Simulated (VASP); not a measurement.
# CaGaSnH (P3m1) in VASP: single point with PBEsol

Aim: the single point of CaGaSnH with PBEsol.

Everything below comes from runs of VASP 6.6.1. Logs are shortened: lines on timing, memory, paths and dates and some standing lists are left out, and cuts for length are marked.

## Step 1: The cell of the first run

The structure is trigonal, space group P3m1 (No. 156). The conventional cell has a = 4.385 Å, b = 4.385 Å, c = 4.968 Å, α = 90.00°, β = 90.00°, γ = 120.00°. Within 3.4 Å of Ca (site symmetry 3m) lie 3 H at 2.54 Å and 3 Ga at 3.17 Å and 3 Sn at 3.37 Å. Ga (site symmetry 3m) has 1 H at 1.73 Å within 2.3 Å. Sn (site symmetry 3m) has 3 Ga at 2.67 Å and 6 Ca at 3.37 to 3.74 Å and 6 H at 3.49 to 3.61 Å within 3.8 Å. H (site symmetry 3m) has 1 Ga at 1.73 Å within 2.3 Å.

## Step 2: Single point, PBEsol

File INCAR:

```
SYSTEM = CaGaSnH
PREC     = Accurate       ! precision mode
ENCUT    = 500            ! plane-wave cutoff, eV
EDIFF    = 1E-6           ! SCF threshold, eV
ISMEAR   = -1             ! smearing method
SIGMA    = 0.01           ! smearing width, eV
LREAL    = .False.        ! projectors in reciprocal space
LASPH    = .True.         ! aspherical terms in the spheres
NELM     = 120            ! most SCF steps
ALGO     = Normal         ! electronic algorithm
ISIF     = 2              ! what is computed and relaxed
LWAVE    = .False.        ! write WAVECAR
LCHARG   = .False.        ! write CHGCAR
GGA      = PS             ! functional
NBANDS   = 27             ! bands
GGA_COMPAT= .False.
```

File KPOINTS:

```
regular mesh
0
Gamma
  6 6 5
  0 0 0
```

File POSCAR:

```
CaGaSnH
1.0
    4.3852000000      0.0000000000      0.0000000000
   -2.1926000000      3.7976900000      0.0000000000
    0.0000000000      0.0000000000      4.9679000000
Ca Ga Sn H
1 1 1 1
Direct
    0.3333333333      0.6666666667      0.0000000000
    0.0000000000      0.0000000000      0.6164000000
    0.6666666667      0.3333333333      0.4465000000
    0.0000000000      0.0000000000      0.9640000000
```

Potentials or basis: VASP PAW PBE potentials, release 64 (Ca_sv, Ga_d, Sn_d, H).

The run is started by

```bash
cat potpaw_PBE.64/Ca_sv/POTCAR potpaw_PBE.64/Ga_d/POTCAR potpaw_PBE.64/Sn_d/POTCAR potpaw_PBE.64/H/POTCAR > POTCAR
mpirun -np 1 vasp_std > vasp.out
```

OUTCAR:

```text
SYSTEM = CaGaSnH
   PREC = Accurate
   ENCUT = 500
   EDIFF = 1E-6
   ISMEAR = -1
   LREAL = .False.
   LASPH = .True.
   NELM = 120
   ISIF = 2
   GGA = PS

 ion  position               nearest neighbor table
   1  0.333  0.667  0.000-   3 3.37   3 3.37   3 3.37
   2  0.000  0.000  0.616-   4 1.73   3 2.67   3 2.67   3 2.67
   3  0.667  0.333  0.447-   2 2.67   2 2.67   2 2.67   1 3.37   1 3.37   1 3.37
   4  0.000  0.000  0.964-   2 1.73

  LATTYP: Found a hexagonal cell.
 ALAT       =     4.3852000000
 C/A-ratio  =     1.1328787741

  Lattice vectors:

 A1 = (   4.3852000000,   0.0000000000,   0.0000000000)
 A2 = (  -2.1926000000,   3.7976900000,   0.0000000000)
 A3 = (   0.0000000000,   0.0000000000,   4.9679000000)

Analysis of symmetry for initial positions (statically):
=====================================================================
 Subroutine PRICEL returns:
 Original cell was already a primitive cell.

 Routine SETGRP: Setting up the symmetry group for a
 hexagonal supercell.

 Subroutine GETGRP returns: Found  6 space group operations
 (whereof  6 operations were pure point group operations)
 out of a pool of 24 trial point group operations.

The static configuration has the point symmetry C_3v.

Analysis of symmetry for dynamics (positions and initial velocities):
=====================================================================
 Subroutine PRICEL returns:
 Original cell was already a primitive cell.

 Routine SETGRP: Setting up the symmetry group for a
 hexagonal supercell.

 Subroutine GETGRP returns: Found  6 space group operations
 (whereof  6 operations were pure point group operations)
 out of a pool of 24 trial point group operations.

The dynamic configuration has the point symmetry C_3v.

 Subroutine INISYM returns: Found  6 space group operations
 (whereof  6 operations are pure point group operations),
 and found     1 'primitive' translations

----------------------------------------------------------------------------------------

                                     Primitive cell

  volume of cell :      82.7336

  direct lattice vectors                    reciprocal lattice vectors
     4.385200000  0.000000000  0.000000000     0.228039770  0.131658982  0.000000000
    -2.192600000  3.797690000  0.000000000     0.000000000  0.263317964  0.000000000
     0.000000000  0.000000000  4.967900000     0.000000000  0.000000000  0.201292297

  length of vectors
     4.385200000  4.385196016  4.967900000     0.263317725  0.263317964  0.201292297

  position of ions in fractional coordinates (direct lattice)
     0.333333333  0.666666667  0.000000000
     0.000000000  0.000000000  0.616400000
     0.666666667  0.333333333  0.446500000
     0.000000000  0.000000000  0.964000000

  ion indices of the primitive-cell ions
   primitive index   ion index
                 1           1
                 2           2
                 3           3
                 4           4

----------------------------------------------------------------------------------------

 KPOINTS: regular mesh

Automatic generation of k-mesh.
 Grid dimensions read from file:
 generate k-points for:    6    6    5

 Generating k-lattice:

  Cartesian coordinates                     Fractional coordinates (reciprocal lattice)
     0.038006628  0.021943164  0.000000000     0.166666667  0.000000000  0.000000000
     0.000000000  0.043886327  0.000000000     0.000000000  0.166666667  0.000000000
     0.000000000  0.000000000  0.040258459     0.000000000  0.000000000  0.200000000

  Length of vectors
     0.043886288  0.043886327  0.040258459

  Shift w.r.t. Gamma in fractional coordinates (k-lattice)
     0.000000000  0.000000000  0.000000000

 Subroutine IBZKPT returns following result:
 ===========================================

 Found     27 irreducible k-points:

 Following reciprocal coordinates:
            Coordinates               Weight
  0.000000  0.000000  0.000000      1.000000
  0.166667  0.000000  0.000000      6.000000
  0.333333  0.000000  0.000000      6.000000
  0.500000  0.000000  0.000000      3.000000
  0.166667  0.166667  0.000000      6.000000
  0.333333  0.166667  0.000000     12.000000
[... 16 lines left out ...]
  0.500000  0.000000  0.400000      6.000000
  0.166667  0.166667  0.400000     12.000000
 [... further k-points ...]
   k-points           NKPTS =     27   k-points in BZ     NKDIM =     27   number of bands    NBANDS=     27
   number of dos      NEDOS =    301   number of ions     NIONS =      4
   total plane-waves  NPLWV =  36864
   dimension x,y,z NGX =    32 NGY =   32 NGZ =   36
   dimension x,y,z NGXF=    64 NGYF=   64 NGZF=   72
   ions per type =               1   1   1   1
   NGX,Y,Z   is equivalent  to a cutoff of  12.13, 12.13, 12.05 a.u.
   NGXF,Y,Z  is equivalent  to a cutoff of  24.26, 24.26, 24.09 a.u.
 SYSTEM =  CaGaSnH
   PREC   = accura    normal or accurate (medium, high low for compatibility)
   ISTART =      0    job   : 0-new  1-cont  2-samecut
   ICHARG =      2    charge: 1-file 2-atom 10-const
   ISPIN  =      1    spin polarized calculation?
   LNONCOLLINEAR =      F non collinear calculations
   LSORBIT =      F    spin-orbit coupling
   LASPH  =      T    aspherical Exc in radial PAW
   ENCUT  =  500.0 eV  36.75 Ry    6.06 a.u.   8.00  8.00  9.06*2*pi/ulx,y,z
   NELM   =    120;   NELMIN=  2; NELMDL= -5     # of ELM steps
   EDIFF  = 0.1E-05   stopping-criterion for ELM
   LREAL  =      F    real-space projection
   EDIFFG = 0.1E-04   stopping-criterion for IOM
   NSW    =      0    number of steps for IOM
   IBRION =     -1    ionic relax: 0-MD 1-quasi-New 2-CG
   NFREE  =      0    steps in history (QN), initial steepest desc. (CG)
   ISIF   =      2    stress and relaxation
   ISYM   =      2    0-nonsym 1-usesym 2-fastsym
   POTIM  = 0.5000    time-step for ionic-motion
   TEBEG  =    0.0;   TEEND  =   0.0 temperature during run
   PSTRESS=    0.0 pullay stress
   NELECT =      38.0000    total number of electrons
   NUPDOWN=      -1.0000    fix difference up-down
   EMIN   =  10.00;   EMAX   =-10.00  energy-range for DOS
   EFERMI =   0.00;   METHOD = LEGACY
   ISMEAR =    -1;   SIGMA  =   0.01  broadening in eV -4-tet -1-fermi 0-gaus
   EFERMI_NEDOS =   21; number of points for ismear=-14 and -15
   IALGO  =     38    algorithm
   IMIX   =      4    mixing-type and parameters
     AMIX     =   0.40;   BMIX     =  1.00
     AMIX_MAG =   1.60;   BMIX_MAG =  1.00
  volume/ion in A,a.u.               =      20.68       139.58
  Fermi-wavevector in a.u.,A,eV,Ry     =   1.263113  2.386937 21.707466  1.595454
  Thomas-Fermi vector in A             =   2.396486
   LORBIT       =      0    0 simple, 1 ext, 2 COOP (PROOUT), +10 PAW based schemes
   GGA     = PS    functional components
   LHFCALC =     F    Hartree Fock is set to
   AEXX    =    0.0000 exact exchange contribution
   IVDW    =     0    specifies the selected vdW correction
   LEPSILON=     F    determine dielectric tensor
   LRPA    =     F    only Hartree local field effects (RPA)
 non-spin polarized calculation
  energy-cutoff  :      500.00
  volume of cell :       82.73
 maximum number of plane-waves:      2124
   NGX = 15   NGY = 15   NGZ = 19

 number of electron      38.0000009 magnetization

 Free energy of the ion-electron system (eV)
  ---------------------------------------------------
  ext. energy  EPLUGINS =         0.00000000
  ---------------------------------------------------
  free energy    TOTEN  =       -14.66507910 eV

  energy without entropy =      -14.66507910  energy(sigma->0) =      -14.66507910

 E-fermi :   5.1615     XC(G=0):  -9.7559

 val. band max:        5.0021567141   @ k =   0.0000   0.0000   0.4000
 cond. band min:       5.3138665525   @ k =   0.3333   0.3333   0.0000
 fundamental gap:      0.3117098384
 Fermi energy:         5.1614563837

 k-point     1 :       0.0000    0.0000    0.0000
  band No.  band energies     occupation
      1     -36.6218      2.00000
      2     -17.7496      2.00000
      3     -17.6753      2.00000
      4     -17.6753      2.00000
      5     -16.0861      2.00000
      6     -16.0860      2.00000
[... 19 lines left out ...]
     26       8.6197      0.00000
     27       8.6197      0.00000

 k-point     2 :       0.1667    0.0000    0.0000
  band No.  band energies     occupation
      1     -36.6213      2.00000
      2     -17.7492      2.00000
      3     -17.6861      2.00000
      4     -17.6775      2.00000
      5     -16.0869      2.00000
      6     -16.0836      2.00000
[... 19 lines left out ...]
     26       9.3491      0.00000
     27       9.7480      0.00000

 k-point     3 :       0.3333    0.0000    0.0000
  band No.  band energies     occupation
      1     -36.6202      2.00000
      2     -17.7483      2.00000
      3     -17.7075      2.00000
      4     -17.6820      2.00000
      5     -16.0889      2.00000
      6     -16.0787      2.00000
[... 19 lines left out ...]
     26       9.9172      0.00000
     27      10.5477      0.00000

 k-point     4 :       0.5000    0.0000    0.0000
  band No.  band energies     occupation
      1     -36.6196      2.00000
      2     -17.7478      2.00000
      3     -17.7182      2.00000
      4     -17.6842      2.00000
      5     -16.0901      2.00000
      6     -16.0764      2.00000
[... 19 lines left out ...]
     26      10.2956      0.00000
     27      11.4298      0.00000
[... 516 lines left out ...]
      4     -17.6829      2.00000
      5     -16.0889      2.00000
      6     -16.0787      2.00000
[... 19 lines left out ...]
     26       9.5378      0.00000
     27       9.7035      0.00000

 k-point    23 :       0.5000    0.0000    0.4000
  band No.  band energies     occupation
      1     -36.6195      2.00000
      2     -17.7521      2.00000
      3     -17.7167      2.00000
      4     -17.6855      2.00000
      5     -16.0893      2.00000
      6     -16.0762      2.00000
[... 19 lines left out ...]
     26       9.5908      0.00000
     27      10.0459      0.00000

 k-point    24 :       0.1667    0.1667    0.4000
  band No.  band energies     occupation
      1     -36.6203      2.00000
      2     -17.7542      2.00000
      3     -17.6993      2.00000
      4     -17.6835      2.00000
      5     -16.0875      2.00000
      6     -16.0809      2.00000
[... 19 lines left out ...]
     26       9.4680      0.00000
     27       9.8100      0.00000

 [... further k-points ...]
[... 5 lines left out ...]
  --------------------------------------------------------------------------------------
  -------------------------------------------------------------------------------------
  Total       -1.1952268     -1.1952239     -1.1984253     -0.0000000     -0.0000000      0.0000000
  in kB      -23.1461700    -23.1461139    -23.2081106     -0.0000000     -0.0000000      0.0000000
  external PRESSURE =     -23.1667981 kB  Pullay stress =       0.0000000 kB

 VOLUME and BASIS-vectors are now :
 -----------------------------------------------------------------------------
  energy-cutoff  :      500.00
  volume of cell :       82.73
      direct lattice vectors                 reciprocal lattice vectors
     4.385200000  0.000000000  0.000000000     0.228039770  0.131658982  0.000000000
    -2.192600000  3.797690000  0.000000000     0.000000000  0.263317964  0.000000000
     0.000000000  0.000000000  4.967900000     0.000000000  0.000000000  0.201292297

 POSITION                                       TOTAL-FORCE (eV/Angst)
 -----------------------------------------------------------------------------------
     -0.00000      2.53179      0.00000        -0.000000      0.000000     -0.034058
      0.00000      0.00000      3.06221        -0.000000      0.000000     -0.031708
      2.19260      1.26590      2.21817         0.000000      0.000000      0.090647
      0.00000      0.00000      4.78906        -0.000000     -0.000000     -0.024881
 -----------------------------------------------------------------------------------
    total drift:                               -0.000001      0.000030      0.000835

  FREE ENERGIE OF THE ION-ELECTRON SYSTEM (eV)
  ---------------------------------------------------
  free  energy   TOTEN  =       -14.6650791013 eV

  energy  without entropy=      -14.6650790996  energy(sigma->0) =      -14.66507910
```

Run time: 45 s. Hardware: 1 thread of Intel Xeon 8481C, shared host; peak memory 0.23 GiB.

Results:

* Free energy: -14.6651 eV
* Pressure: -2.3 GPa
* Largest force: 0.091 eV/Å
* Band gap on the k mesh: 0.31 eV (least direct gap 1.01 eV)

Forces on the atoms (eV/Å):
```
Ca   0.000  0.000 -0.034
Ga   0.000  0.000 -0.032
Sn   0.000  0.000  0.091
H    0.000  0.000 -0.025
```

Caveat: the PAW data sets were made with another functional, which shifts forces and pressure a little; spin-orbit coupling is left out, which moves the levels of the heavy elements. A k mesh can miss the band edges.
